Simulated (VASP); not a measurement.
# Tc3Pt (P6_3/mmc) in VASP: a series of runs

Runs on Tc3Pt. Level: PBEsol. Tasks: single point.

Everything below comes from runs of VASP 6.6.1. Logs are shortened: lines on timing, memory, paths and dates and some standing lists are left out, and cuts for length are marked.

### Step 1. The cell of the first run

It takes space group P6_3/mmc (No. 194, hexagonal). Conventional cell: a = 5.514 Å, b = 5.514 Å, c = 4.372 Å, α = 90.00°, β = 90.00°, γ = 120.00°. Tc (site symmetry mm2) has 8 Tc at 2.61 to 2.91 Å and 4 Pt at 2.76 Å within 3.4 Å. Pt (site symmetry -6m2) has 12 Tc at 2.76 Å within 3.6 Å.

### Step 2. Single point, PBEsol

INCAR reads:

```
SYSTEM = Tc3Pt
PREC     = Accurate       ! precision mode
ENCUT    = 520            ! plane-wave cutoff, eV
EDIFF    = 1E-6           ! SCF threshold, eV
ISMEAR   = -1             ! smearing method
SIGMA    = 0.15           ! smearing width, eV
LREAL    = .FALSE.        ! projectors in reciprocal space
LASPH    = .TRUE.         ! aspherical terms in the spheres
NELM     = 80             ! most SCF steps
ALGO     = Normal         ! electronic algorithm
ISIF     = 2              ! what is computed and relaxed
LWAVE    = .FALSE.        ! write WAVECAR
LCHARG   = .FALSE.        ! write CHGCAR
GGA      = PS             ! functional
NBANDS   = 59             ! bands
```

KPOINTS reads:

```
regular mesh
0
G
  6 6 6
  0 0 0
```

POSCAR reads:

```
Tc3Pt
1.0
    5.5138780400      0.0000000000      0.0000000000
   -2.7569390200      4.7751584600      0.0000000000
    0.0000000000      0.0000000000      4.3722757400
Tc Pt
6 2
Direct
    0.1575028000      0.3150056000      0.2500000000
    0.6849944000      0.8424972000      0.2500000000
    0.1575028000      0.8424972000      0.2500000000
    0.8424972000      0.6849944000      0.7500000000
    0.3150056000      0.1575028000      0.7500000000
    0.8424972000      0.1575028000      0.7500000000
    0.3333333333      0.6666666667      0.7500000000
    0.6666666667      0.3333333333      0.2500000000
```

Potentials or basis: VASP PAW PBE potentials, release 64 (Tc_pv, Pt).

Run with:

```sh
> cat potpaw_PBE.64/Tc_pv/POTCAR potpaw_PBE.64/Pt/POTCAR > POTCAR
> mpirun -np 1 vasp_std > vasp.out
```

OUTCAR:

```text
SYSTEM = Tc3Pt
   PREC = Accurate
   ENCUT = 520
   EDIFF = 1E-6
   ISMEAR = -1
   LREAL = .FALSE.
   LASPH = .TRUE.
   NELM = 80
   ISIF = 2
   GGA = PS

 ion  position               nearest neighbor table
   1  0.158  0.315  0.250-   2 2.61   3 2.61   5 2.65   5 2.65   6 2.65   6 2.65   7 2.76   7 2.76
                             8 2.76   8 2.76   3 2.91   2 2.91
   2  0.685  0.842  0.250-   3 2.61   1 2.61   4 2.65   4 2.65   6 2.65   6 2.65   7 2.76   7 2.76
                             8 2.76   8 2.76   3 2.91   1 2.91
   3  0.158  0.842  0.250-   2 2.61   1 2.61   4 2.65   4 2.65   5 2.65   5 2.65   7 2.76   7 2.76
                             8 2.76   8 2.76   2 2.91   1 2.91
   4  0.842  0.685  0.750-   5 2.61   6 2.61   2 2.65   2 2.65   3 2.65   3 2.65   8 2.76   8 2.76
                             7 2.76   7 2.76   6 2.91   5 2.91
   5  0.315  0.158  0.750-   6 2.61   4 2.61   1 2.65   1 2.65   3 2.65   3 2.65   8 2.76   8 2.76
                             7 2.76   7 2.76   6 2.91   4 2.91
   6  0.842  0.158  0.750-   5 2.61   4 2.61   1 2.65   1 2.65   2 2.65   2 2.65   8 2.76   8 2.76
                             7 2.76   7 2.76   5 2.91   4 2.91
   7  0.333  0.667  0.750-   3 2.76   3 2.76   2 2.76   2 2.76   1 2.76   1 2.76   4 2.76   4 2.76
                             5 2.76   6 2.76   6 2.76   5 2.76
   8  0.667  0.333  0.250-   6 2.76   6 2.76   5 2.76   5 2.76   4 2.76   4 2.76   1 2.76   1 2.76
                             2 2.76   3 2.76   3 2.76   2 2.76

  LATTYP: Found a hexagonal cell.
 ALAT       =     5.5138780400
 C/A-ratio  =     0.7929583695

  Lattice vectors:

 A1 = (   5.5138780400,   0.0000000000,   0.0000000000)
 A2 = (  -2.7569390200,   4.7751584600,   0.0000000000)
 A3 = (   0.0000000000,   0.0000000000,   4.3722757400)

Analysis of symmetry for initial positions (statically):
=====================================================================
 Subroutine PRICEL returns:
 Original cell was already a primitive cell.

 Routine SETGRP: Setting up the symmetry group for a
 hexagonal supercell.

 Subroutine GETGRP returns: Found 24 space group operations
 (whereof 12 operations were pure point group operations)
 out of a pool of 24 trial point group operations.

The static configuration has the point symmetry D_3d.
 The point group associated with its full space group is D_6h.

Analysis of symmetry for dynamics (positions and initial velocities):
=====================================================================
 Subroutine PRICEL returns:
 Original cell was already a primitive cell.

 Routine SETGRP: Setting up the symmetry group for a
 hexagonal supercell.

 Subroutine GETGRP returns: Found 24 space group operations
 (whereof 12 operations were pure point group operations)
 out of a pool of 24 trial point group operations.

The dynamic configuration has the point symmetry D_3d.
 The point group associated with its full space group is D_6h.

 Subroutine INISYM returns: Found 24 space group operations
 (whereof 12 operations are pure point group operations),
 and found     1 'primitive' translations

----------------------------------------------------------------------------------------

                                     Primitive cell

  volume of cell :     115.1205

  direct lattice vectors                    reciprocal lattice vectors
     5.513878040  0.000000000  0.000000000     0.181360558  0.104708567  0.000000000
    -2.756939020  4.775158460  0.000000000     0.000000000  0.209417134  0.000000000
     0.000000000  0.000000000  4.372275740     0.000000000  0.000000000  0.228713846

  length of vectors
     5.513878040  5.513878043  4.372275740     0.209417134  0.209417134  0.228713846

  position of ions in fractional coordinates (direct lattice)
     0.157502800  0.315005600  0.250000000
     0.684994400  0.842497200  0.250000000
     0.157502800  0.842497200  0.250000000
     0.842497200  0.684994400  0.750000000
     0.315005600  0.157502800  0.750000000
     0.842497200  0.157502800  0.750000000
     0.333333333  0.666666667  0.750000000
     0.666666667  0.333333333  0.250000000

  ion indices of the primitive-cell ions
   primitive index   ion index
                 1           1
                 2           2
                 3           3
                 4           4
                 5           5
                 6           6
                 7           7
                 8           8

----------------------------------------------------------------------------------------

 KPOINTS: regular mesh

Automatic generation of k-mesh.
 Grid dimensions read from file:
 generate k-points for:    6    6    6

 Generating k-lattice:

  Cartesian coordinates                     Fractional coordinates (reciprocal lattice)
     0.030226760  0.017451428  0.000000000     0.166666667  0.000000000  0.000000000
     0.000000000  0.034902856  0.000000000     0.000000000  0.166666667  0.000000000
     0.000000000  0.000000000  0.038118974     0.000000000  0.000000000  0.166666667

  Length of vectors
     0.034902856  0.034902856  0.038118974

  Shift w.r.t. Gamma in fractional coordinates (k-lattice)
     0.000000000  0.000000000  0.000000000

 Subroutine IBZKPT returns following result:
 ===========================================

 Found     28 irreducible k-points:

 Following reciprocal coordinates:
            Coordinates               Weight
  0.000000  0.000000  0.000000      1.000000
  0.166667  0.000000  0.000000      6.000000
  0.333333  0.000000  0.000000      6.000000
  0.500000  0.000000  0.000000      3.000000
  0.166667  0.166667  0.000000      6.000000
  0.333333  0.166667  0.000000     12.000000
[... 16 lines left out ...]
  0.166667  0.000000  0.500000      6.000000
  0.333333  0.000000  0.500000      6.000000
 [... further k-points ...]
   k-points           NKPTS =     28   k-points in BZ     NKDIM =     28   number of bands    NBANDS=     59
   number of dos      NEDOS =    301   number of ions     NIONS =      8
   total plane-waves  NPLWV =  63504
   dimension x,y,z NGX =    42 NGY =   42 NGZ =   36
   dimension x,y,z NGXF=    84 NGYF=   84 NGZF=   72
   ions per type =               6   2
   NGX,Y,Z   is equivalent  to a cutoff of  12.66, 12.66, 13.69 a.u.
   NGXF,Y,Z  is equivalent  to a cutoff of  25.33, 25.33, 27.38 a.u.
 SYSTEM =  Tc3Pt
   PREC   = accura    normal or accurate (medium, high low for compatibility)
   ISTART =      0    job   : 0-new  1-cont  2-samecut
   ICHARG =      2    charge: 1-file 2-atom 10-const
   ISPIN  =      1    spin polarized calculation?
   LNONCOLLINEAR =      F non collinear calculations
   LSORBIT =      F    spin-orbit coupling
   LASPH  =      T    aspherical Exc in radial PAW
   ENCUT  =  520.0 eV  38.22 Ry    6.18 a.u.  10.25 10.25  8.13*2*pi/ulx,y,z
   NELM   =     80;   NELMIN=  2; NELMDL= -5     # of ELM steps
   EDIFF  = 0.1E-05   stopping-criterion for ELM
   LREAL  =      F    real-space projection
   EDIFFG = 0.1E-04   stopping-criterion for IOM
   NSW    =      0    number of steps for IOM
   IBRION =     -1    ionic relax: 0-MD 1-quasi-New 2-CG
   NFREE  =      0    steps in history (QN), initial steepest desc. (CG)
   ISIF   =      2    stress and relaxation
   ISYM   =      2    0-nonsym 1-usesym 2-fastsym
   POTIM  = 0.5000    time-step for ionic-motion
   TEBEG  =    0.0;   TEEND  =   0.0 temperature during run
   PSTRESS=    0.0 pullay stress
   NELECT =      98.0000    total number of electrons
   NUPDOWN=      -1.0000    fix difference up-down
   EMIN   =  10.00;   EMAX   =-10.00  energy-range for DOS
   EFERMI =   0.00;   METHOD = LEGACY
   ISMEAR =    -1;   SIGMA  =   0.15  broadening in eV -4-tet -1-fermi 0-gaus
   EFERMI_NEDOS =   21; number of points for ismear=-14 and -15
   IALGO  =     38    algorithm
   IMIX   =      4    mixing-type and parameters
     AMIX     =   0.40;   BMIX     =  1.00
     AMIX_MAG =   1.60;   BMIX_MAG =  1.00
  volume/ion in A,a.u.               =      14.39        97.11
  Fermi-wavevector in a.u.,A,eV,Ry     =   1.551551  2.932006 32.753444  2.407310
  Thomas-Fermi vector in A             =   2.656054
   LORBIT       =      0    0 simple, 1 ext, 2 COOP (PROOUT), +10 PAW based schemes
   GGA     = PS    functional components
   LHFCALC =     F    Hartree Fock is set to
   AEXX    =    0.0000 exact exchange contribution
   IVDW    =     0    specifies the selected vdW correction
   LEPSILON=     F    determine dielectric tensor
   LRPA    =     F    only Hartree local field effects (RPA)
 non-spin polarized calculation
  energy-cutoff  :      520.00
  volume of cell :      115.12
 maximum number of plane-waves:      3120
 NGX is ok and might be reduce to    42
   NGX = 21   NGY = 21   NGZ = 17

 number of electron      97.9999998 magnetization

 Free energy of the ion-electron system (eV)
  ---------------------------------------------------
  ext. energy  EPLUGINS =         0.00000000
  ---------------------------------------------------
  free energy    TOTEN  =       -83.94867021 eV

  energy without entropy =      -83.64975518  energy(sigma->0) =      -83.79921269

 E-fermi :  12.6117     XC(G=0): -13.9045

 val. band max:       12.6116225123   @ k =   0.1667   0.0000   0.3333
 cond. band min:      12.6252646272   @ k =   0.0000   0.0000   0.1667
 fundamental gap:      0.0136421149
 Fermi energy:        12.6117384807

 k-point     1 :       0.0000    0.0000    0.0000
  band No.  band energies     occupation
      1     -27.1062      2.00000
      2     -27.0632      2.00000
      3     -26.8435      2.00000
      4     -26.7086      2.00000
      5     -26.7086      2.00000
      6     -26.6715      2.00000
[... 51 lines left out ...]
     58      15.1023      0.00000
     59      15.5970      0.00000

 k-point     2 :       0.1667    0.0000    0.0000
  band No.  band energies     occupation
      1     -27.0709      2.00000
      2     -27.0576      2.00000
      3     -26.8112      2.00000
      4     -26.7055      2.00000
      5     -26.6890      2.00000
      6     -26.6780      2.00000
[... 1360 lines left out ...]
      3     -26.8831      2.00000
      4     -26.8831      2.00000
      5     -26.8443      2.00000
      6     -26.8443      2.00000
[... 51 lines left out ...]
     58      14.3338      0.00002
     59      15.1738      0.00000

 [... further k-points ...]

------------------------ aborting loop because EDIFF is reached ----------------------------------------

  FORCE on cell =-STRESS in cart. coord.  units (eV):
  Direction    XX          YY          ZZ          XY          YZ          ZX
  --------------------------------------------------------------------------------------
  -------------------------------------------------------------------------------------
  Total       -3.7749868     -3.7749868     -4.7980567     -0.0000000      0.0000000      0.0000000
  in kB      -52.5379989    -52.5379990    -66.7764721     -0.0000000      0.0000000      0.0000000
  external PRESSURE =     -57.2841567 kB  Pullay stress =       0.0000000 kB

 VOLUME and BASIS-vectors are now :
 -----------------------------------------------------------------------------
  energy-cutoff  :      520.00
  volume of cell :      115.12
      direct lattice vectors                 reciprocal lattice vectors
     5.513878040  0.000000000  0.000000000     0.181360558  0.104708567  0.000000000
    -2.756939020  4.775158460  0.000000000     0.000000000  0.209417134  0.000000000
     0.000000000  0.000000000  4.372275740     0.000000000  0.000000000  0.228713846

 POSITION                                       TOTAL-FORCE (eV/Angst)
 -----------------------------------------------------------------------------------
      0.00000      1.50420      1.09307        -0.000000      0.151099     -0.000000
      1.45426      4.02306      1.09307        -0.130855     -0.075549     -0.000000
     -1.45426      4.02306      1.09307         0.130855     -0.075549     -0.000000
      2.75694      3.27096      3.27921         0.000000     -0.151099     -0.000000
      1.30268      0.75210      3.27921         0.130855      0.075549      0.000000
      4.21120      0.75210      3.27921        -0.130855      0.075549     -0.000000
     -0.00000      3.18344      3.27921         0.000000      0.000000     -0.000000
      2.75694      1.59172      1.09307        -0.000000     -0.000000     -0.000000
 -----------------------------------------------------------------------------------
    total drift:                               -0.000000      0.000000      0.000000

  FREE ENERGIE OF THE ION-ELECTRON SYSTEM (eV)
  ---------------------------------------------------
  free  energy   TOTEN  =       -83.9486702100 eV

  energy  without entropy=      -83.6497551768  energy(sigma->0) =      -83.79921269
```

Run time: 8.1 min. Hardware: 1 thread of AMD EPYC 7R13, shared host; peak memory 0.29 GiB.

Results:

- Free energy: -83.9487 eV
- Pressure: -5.7 GPa
- Largest force: 0.151 eV/Å
- Band gap on the k mesh: zero (bands 49 and 50 overlap by 1.44 eV)

Forces on the atoms (eV/Å):
```
Tc   0.000  0.151  0.000
Tc  -0.131 -0.076  0.000
Tc   0.131 -0.076  0.000
Tc   0.000 -0.151  0.000
Tc   0.131  0.076  0.000
Tc  -0.131  0.076  0.000
Pt   0.000  0.000  0.000
Pt   0.000  0.000  0.000
```

Stress tensor (GPa, compression positive):
```
-5.25  0.00  0.00
 0.00 -5.25  0.00
 0.00  0.00 -6.68
```

Levels at points of the mesh, in eV from the Fermi level:
| k point | band 45 | band 46 | band 47 | band 48 | band 49 | band 50 | band 51 | band 52 | band 53 | band 54 |
| --- | --- | --- | --- | --- | --- | --- | --- | --- | --- | --- |
| (0.00, 0.00, 0.00) | -1.32 | -1.32 | -1.12 | -1.12 | 0.91 | 1.52 | 1.52 | 1.58 | 1.58 | 1.98 |
| (0.50, 0.00, 0.00) | -1.35 | -1.01 | -0.87 | -0.56 | -0.24 | -0.24 | 0.18 | 0.33 | 0.44 | 0.64 |
| (0.00, 0.00, 0.50) | -0.03 | -0.03 | 0.58 | 0.58 | 0.58 | 0.58 | 1.21 | 1.21 | 1.21 | 1.21 |
| (0.50, 0.00, 0.50) | -1.81 | -1.81 | -1.37 | -1.37 | -0.31 | -0.31 | 0.67 | 0.67 | 1.25 | 1.25 |

Caveat: the cell stands under tension; the PAW data sets were made with another functional, which shifts forces and pressure a little; spin-orbit coupling is left out, which moves the levels of the heavy elements.

### Step 3. Single point, PBEsol

INCAR reads:

```
PREC = Accurate
ENCUT = 520
EDIFF = 1E-6
ISMEAR = -1
SIGMA = 0.15
LREAL = False
LASPH = True
NELM = 80
ALGO = Normal
ISIF = 2
LWAVE = False
LCHARG = True
GGA = PS
LELF = True
LVHAR = True
NBANDS = 59
```

KPOINTS reads:

```
regular mesh
0
Gamma
  6 6 6
```

POSCAR is that of step 2.

Potentials or basis: VASP PAW PBE potentials, release 64 (Tc_pv, Pt).

Run with:

```sh
> cat potpaw_PBE.64/Tc_pv/POTCAR potpaw_PBE.64/Pt/POTCAR > POTCAR
> mpirun -np 1 vasp_std > vasp.out
```

It took 7.4 min on 1 thread of AMD EPYC 7R13, shared host; peak memory 0.29 GiB.

Results (log left out):

```
Free energy            : -83.9487 eV
Pressure               : -5.7 GPa
Largest force          : 0.151 eV/Å
Band gap on the k mesh : zero (bands 49 and 50 overlap by 1.44 eV)
```

Forces in eV/Å, atoms in the order of the input:
```
Tc   0.000  0.151  0.000
Tc  -0.131 -0.076  0.000
Tc   0.131 -0.076  0.000
Tc   0.000 -0.151  0.000
Tc   0.131  0.076  0.000
Tc  -0.131  0.076  0.000
Pt   0.000  0.000  0.000
Pt   0.000  0.000  0.000
```

Stress tensor (GPa, compression positive):
```
-5.25  0.00  0.00
 0.00 -5.25  0.00
 0.00  0.00 -6.68
```

Levels at points of the mesh, in eV from the Fermi level:
```tsv
k point	band 47	band 48	band 49	band 50	band 51	band 52
(0.00, 0.00, 0.00)	-1.12	-1.12	0.91	1.52	1.52	1.58
(0.50, 0.00, 0.00)	-0.87	-0.56	-0.24	-0.24	0.18	0.33
(0.00, 0.00, 0.50)	0.58	0.58	0.58	0.58	1.21	1.21
(0.50, 0.00, 0.50)	-1.37	-1.37	-0.31	-0.31	0.67	0.67
```

Caveat: the cell stands under tension; the PAW data sets were made with another functional, which shifts forces and pressure a little; spin-orbit coupling is left out, which moves the levels of the heavy elements.
